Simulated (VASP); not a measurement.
# V (Im-3m) in VASP: single point with PBE

Aim: the single point of V with PBE.

Everything below comes from runs of VASP 6.6.1. Logs are shortened: lines on timing, memory, paths and dates and some standing lists are left out, and cuts for length are marked.

### Step 1. The structure

It takes space group Im-3m (No. 229, cubic). The conventional cell has a = 3.029 Å, b = 3.029 Å, c = 3.029 Å, α = 90.00°, β = 90.00°, γ = 90.00°. V (site symmetry m-3m) has 8 V at 2.62 Å as nearest neighbours.

### Step 2. Single point, PBE, collinear spin, typed start

File INCAR:

```
PREC = Accurate ; ENCUT = 520
EDIFF = 1E-7 ; ISMEAR = -1
SIGMA = 0.05 ; LREAL = False
LASPH = True ; NELM = 150
ALGO = Normal ; ISIF = 2
LWAVE = False ; LCHARG = True
ISPIN = 2 ; MAGMOM = 2
LORBIT = 11 ; LMAXMIX = 4
GGA = PE ; LELF = True
LVHAR = True ; NBANDS = 16
```

File KPOINTS:

```
regular mesh
0
Gamma
  18 18 18
```

File POSCAR:

```
V
1.0
   -1.5143500000      1.5143500000      1.5143500000
    1.5143500000     -1.5143500000      1.5143500000
    1.5143500000      1.5143500000     -1.5143500000
V
1
Direct
    0.0000000000      0.0000000000      0.0000000000
```

Potentials or basis: VASP PAW PBE potentials, release 64 (V_sv).

Run with:

```bash
cat potpaw_PBE.64/V_sv/POTCAR > POTCAR
mpirun -np 1 vasp_std > vasp.out
```

OUTCAR:

```text
PREC = Accurate
   ENCUT = 520
   EDIFF = 1E-7
   ISMEAR = -1
   LREAL = False
   LASPH = True
   NELM = 150
   ISIF = 2
   ISPIN = 2
   LORBIT = 11
   GGA = PE

 ion  position               nearest neighbor table
   1  0.000  0.000  0.000-

  LATTYP: Found a body centered cubic cell.
 ALAT       =     3.0287000000

  Lattice vectors:

 A1 = (  -1.5143500000,   1.5143500000,   1.5143500000)
 A2 = (   1.5143500000,  -1.5143500000,   1.5143500000)
 A3 = (   1.5143500000,   1.5143500000,  -1.5143500000)

Analysis of symmetry for initial positions (statically):
=====================================================================
 Subroutine PRICEL returns:
 Original cell was already a primitive cell.

 Routine SETGRP: Setting up the symmetry group for a
 body centered cubic supercell.

 Subroutine GETGRP returns: Found 48 space group operations
 (whereof 48 operations were pure point group operations)
 out of a pool of 48 trial point group operations.

The static configuration has the point symmetry O_h .

Analysis of symmetry for dynamics (positions and initial velocities):
=====================================================================
 Subroutine PRICEL returns:
 Original cell was already a primitive cell.

 Routine SETGRP: Setting up the symmetry group for a
 body centered cubic supercell.

 Subroutine GETGRP returns: Found 48 space group operations
 (whereof 48 operations were pure point group operations)
 out of a pool of 48 trial point group operations.

The dynamic configuration has the point symmetry O_h .

Analysis of structural, dynamic, and magnetic symmetry:
=====================================================================
 Subroutine PRICEL returns:
 Original cell was already a primitive cell.

 Routine SETGRP: Setting up the symmetry group for a
 body centered cubic supercell.

 Subroutine GETGRP returns: Found 48 space group operations
 (whereof 48 operations were pure point group operations)
 out of a pool of 48 trial point group operations.

The overall configuration has the point symmetry O_h .

 Subroutine INISYM returns: Found 48 space group operations
 (whereof 48 operations are pure point group operations),
 and found     1 'primitive' translations

----------------------------------------------------------------------------------------

                                     Primitive cell

  volume of cell :      13.8912

  direct lattice vectors                    reciprocal lattice vectors
    -1.514350000  1.514350000  1.514350000     0.000000000  0.330174662  0.330174662
     1.514350000 -1.514350000  1.514350000     0.330174662  0.000000000  0.330174662
     1.514350000  1.514350000 -1.514350000     0.330174662  0.330174662  0.000000000

  length of vectors
     2.622931140  2.622931140  2.622931140     0.466937486  0.466937486  0.466937486

  position of ions in fractional coordinates (direct lattice)
     0.000000000  0.000000000  0.000000000

  ion indices of the primitive-cell ions
   primitive index   ion index
                 1           1

----------------------------------------------------------------------------------------

 KPOINTS: regular mesh

Automatic generation of k-mesh.
 Grid dimensions read from file:
 generate k-points for:   18   18   18

 Generating k-lattice:

  Cartesian coordinates                     Fractional coordinates (reciprocal lattice)
     0.000000000  0.018343037  0.018343037     0.055555556  0.000000000  0.000000000
     0.018343037  0.000000000  0.018343037     0.000000000  0.055555556  0.000000000
     0.018343037  0.018343037  0.000000000     0.000000000  0.000000000  0.055555556

  Length of vectors
     0.025940971  0.025940971  0.025940971

  Shift w.r.t. Gamma in fractional coordinates (k-lattice)
     0.000000000  0.000000000  0.000000000

 Subroutine IBZKPT returns following result:
 ===========================================

 Found    195 irreducible k-points:

 Following reciprocal coordinates:
            Coordinates               Weight
  0.000000  0.000000  0.000000      1.000000
  0.055556  0.000000  0.000000     12.000000
  0.111111  0.000000  0.000000     12.000000
  0.166667  0.000000  0.000000     12.000000
  0.222222  0.000000  0.000000     12.000000
  0.277778  0.000000  0.000000     12.000000
[... 16 lines left out ...]
  0.333333  0.111111  0.000000     48.000000
  0.388889  0.111111  0.000000     48.000000
 [... further k-points ...]
   k-points           NKPTS =    195   k-points in BZ     NKDIM =    195   number of bands    NBANDS=     16
   number of dos      NEDOS =    301   number of ions     NIONS =      1
   total plane-waves  NPLWV =   8000
   dimension x,y,z NGX =    20 NGY =   20 NGZ =   20
   dimension x,y,z NGXF=    40 NGYF=   40 NGZF=   40
   ions per type =               1
   NGX,Y,Z   is equivalent  to a cutoff of  12.68, 12.68, 12.68 a.u.
   NGXF,Y,Z  is equivalent  to a cutoff of  25.35, 25.35, 25.35 a.u.
 SYSTEM =  unknown system
   PREC   = accura    normal or accurate (medium, high low for compatibility)
   ISTART =      0    job   : 0-new  1-cont  2-samecut
   ICHARG =      2    charge: 1-file 2-atom 10-const
   ISPIN  =      2    spin polarized calculation?
   LNONCOLLINEAR =      F non collinear calculations
   LSORBIT =      F    spin-orbit coupling
   LASPH  =      T    aspherical Exc in radial PAW
   ENCUT  =  520.0 eV  38.22 Ry    6.18 a.u.   4.88  4.88  4.88*2*pi/ulx,y,z
   NELM   =    150;   NELMIN=  2; NELMDL= -5     # of ELM steps
   EDIFF  = 0.1E-06   stopping-criterion for ELM
   LREAL  =      F    real-space projection
   EDIFFG = 0.1E-05   stopping-criterion for IOM
   NSW    =      0    number of steps for IOM
   IBRION =     -1    ionic relax: 0-MD 1-quasi-New 2-CG
   NFREE  =      0    steps in history (QN), initial steepest desc. (CG)
   ISIF   =      2    stress and relaxation
   ISYM   =      2    0-nonsym 1-usesym 2-fastsym
   POTIM  = 0.5000    time-step for ionic-motion
   TEBEG  =    0.0;   TEEND  =   0.0 temperature during run
   PSTRESS=    0.0 pullay stress
   NELECT =      13.0000    total number of electrons
   NUPDOWN=      -1.0000    fix difference up-down
   EMIN   =  10.00;   EMAX   =-10.00  energy-range for DOS
   EFERMI =   0.00;   METHOD = LEGACY
   ISMEAR =    -1;   SIGMA  =   0.05  broadening in eV -4-tet -1-fermi 0-gaus
   EFERMI_NEDOS =   21; number of points for ismear=-14 and -15
   IALGO  =     38    algorithm
   IMIX   =      4    mixing-type and parameters
     AMIX     =   0.40;   BMIX     =  1.00
     AMIX_MAG =   1.60;   BMIX_MAG =  1.00
  volume/ion in A,a.u.               =      13.89        93.74
  Fermi-wavevector in a.u.,A,eV,Ry     =   1.601313  3.026044 34.888125  2.564205
  Thomas-Fermi vector in A             =   2.698311
   LORBIT       =     11    0 simple, 1 ext, 2 COOP (PROOUT), +10 PAW based schemes
   GGA     = PE    functional components
   LHFCALC =     F    Hartree Fock is set to
   AEXX    =    0.0000 exact exchange contribution
   IVDW    =     0    specifies the selected vdW correction
   LEPSILON=     F    determine dielectric tensor
   LRPA    =     F    only Hartree local field effects (RPA)
 spin polarized calculation
  energy-cutoff  :      520.00
  volume of cell :       13.89
 maximum number of plane-waves:       384
   NGX =  9   NGY =  9   NGZ =  9

 number of electron      12.9999997 magnetization       0.0005575

 Free energy of the ion-electron system (eV)
  ---------------------------------------------------
  ext. energy  EPLUGINS =         0.00000000
  ---------------------------------------------------
  free energy    TOTEN  =        -8.99235415 eV

  energy without entropy =       -8.97707580  energy(sigma->0) =       -8.98471497

 E-fermi :   9.3346     XC(G=0): -12.7380

 val. band max:        9.3277845065   @ k =   0.1667   0.0000   0.0000
 cond. band min:       9.3358602648   @ k =   0.1111   0.0556   0.0556
 fundamental gap:      0.0080757583
 Fermi energy:         9.3345710377

 spin component 1

 k-point     1 :       0.0000    0.0000    0.0000
  band No.  band energies     occupation
      1     -54.4252      1.00000
      2     -27.7734      1.00000
      3     -27.7734      1.00000
      4     -27.7734      1.00000
      5       2.8108      1.00000
      6       9.7354      0.00033
[... 8 lines left out ...]
     15      36.3524      0.00000
     16      40.3720      0.00000

 k-point     2 :       0.0556    0.0000    0.0000
  band No.  band energies     occupation
      1     -54.4200      1.00000
      2     -27.7990      1.00000
      3     -27.7813      1.00000
      4     -27.7735      1.00000
      5       2.9324      1.00000
      6       9.6845      0.00091
[... 8 lines left out ...]
     15      36.5837      0.00000
     16      38.9085      0.00000
[... 387 lines left out ...]
      5       6.4567      1.00000
      6       8.4289      1.00000
[... 8 lines left out ...]
     15      36.5874      0.00000
     16      37.6503      0.00000

 k-point    24 :       0.3889    0.1111    0.0000
  band No.  band energies     occupation
      1     -54.2504      1.00000
      2     -28.5361      1.00000
      3     -28.0513      1.00000
      4     -27.8132      1.00000
      5       6.5363      1.00000
      6       8.3308      1.00000
[... 8 lines left out ...]
     15      36.8067      0.00000
     16      37.4878      0.00000

 [... further k-points ...]

 spin component 2

 k-point     1 :       0.0000    0.0000    0.0000
  band No.  band energies     occupation
      1     -54.4247      1.00000
      2     -27.7729      1.00000
      3     -27.7729      1.00000
      4     -27.7729      1.00000
      5       2.8111      1.00000
      6       9.7360      0.00033
[... 8 lines left out ...]
     15      36.3525      0.00000
     16      40.3725      0.00000

 k-point     2 :       0.0556    0.0000    0.0000
  band No.  band energies     occupation
      1     -54.4195      1.00000
      2     -27.7986      1.00000
      3     -27.7808      1.00000
      4     -27.7731      1.00000
      5       2.9327      1.00000
      6       9.6850      0.00090
[... 8 lines left out ...]
     15      36.5839      0.00000
     16      38.9089      0.00000
[... 387 lines left out ...]
      5       6.4571      1.00000
      6       8.4294      1.00000
[... 8 lines left out ...]
     15      36.5877      0.00000
     16      37.6506      0.00000

 k-point    24 :       0.3889    0.1111    0.0000
  band No.  band energies     occupation
      1     -54.2499      1.00000
      2     -28.5356      1.00000
      3     -28.0508      1.00000
      4     -27.8128      1.00000
      5       6.5367      1.00000
      6       8.3313      1.00000
[... 8 lines left out ...]
     15      36.8070      0.00000
     16      37.4882      0.00000

 [... further k-points ...]
[... 5 lines left out ...]
  --------------------------------------------------------------------------------------
  -------------------------------------------------------------------------------------
  Total       -0.4590083     -0.4590083     -0.4590083      0.0000000     -0.0000000      0.0000000
  in kB      -52.9410279    -52.9410279    -52.9410279      0.0000000     -0.0000000      0.0000000
  external PRESSURE =     -52.9410279 kB  Pullay stress =       0.0000000 kB

 VOLUME and BASIS-vectors are now :
 -----------------------------------------------------------------------------
  energy-cutoff  :      520.00
  volume of cell :       13.89
      direct lattice vectors                 reciprocal lattice vectors
    -1.514350000  1.514350000  1.514350000     0.000000000  0.330174662  0.330174662
     1.514350000 -1.514350000  1.514350000     0.330174662  0.000000000  0.330174662
     1.514350000  1.514350000 -1.514350000     0.330174662  0.330174662  0.000000000

 POSITION                                       TOTAL-FORCE (eV/Angst)
 -----------------------------------------------------------------------------------
      0.00000      0.00000      0.00000         0.000000     -0.000000     -0.000000
 -----------------------------------------------------------------------------------
    total drift:                                0.000000      0.000000      0.000000

  FREE ENERGIE OF THE ION-ELECTRON SYSTEM (eV)
  ---------------------------------------------------
  free  energy   TOTEN  =        -8.9923541488 eV

  energy  without entropy=       -8.9770757951  energy(sigma->0) =       -8.98471497

 total charge

# of ion       s       p       d       tot
------------------------------------------
    1        2.333   6.211   3.057  11.600

 magnetization (x)

# of ion       s       p       d       tot
------------------------------------------
    1        0.000   0.000   0.000   0.000
```

Run time: 32 s. Hardware: 1 thread of Intel Xeon 6975P-C (Granite Rapids), shared host; peak memory 0.17 GiB.

Results:

```yaml
Free_energy: -8.9924 eV
Pressure: -5.3 GPa
Band_gap_on_the_k_mesh: none (metal or under the smearing width)
Net_moment: 0.00 μB per cell
Valence_electrons_inside_the_program's_atomic_spheres: V 11.60
```
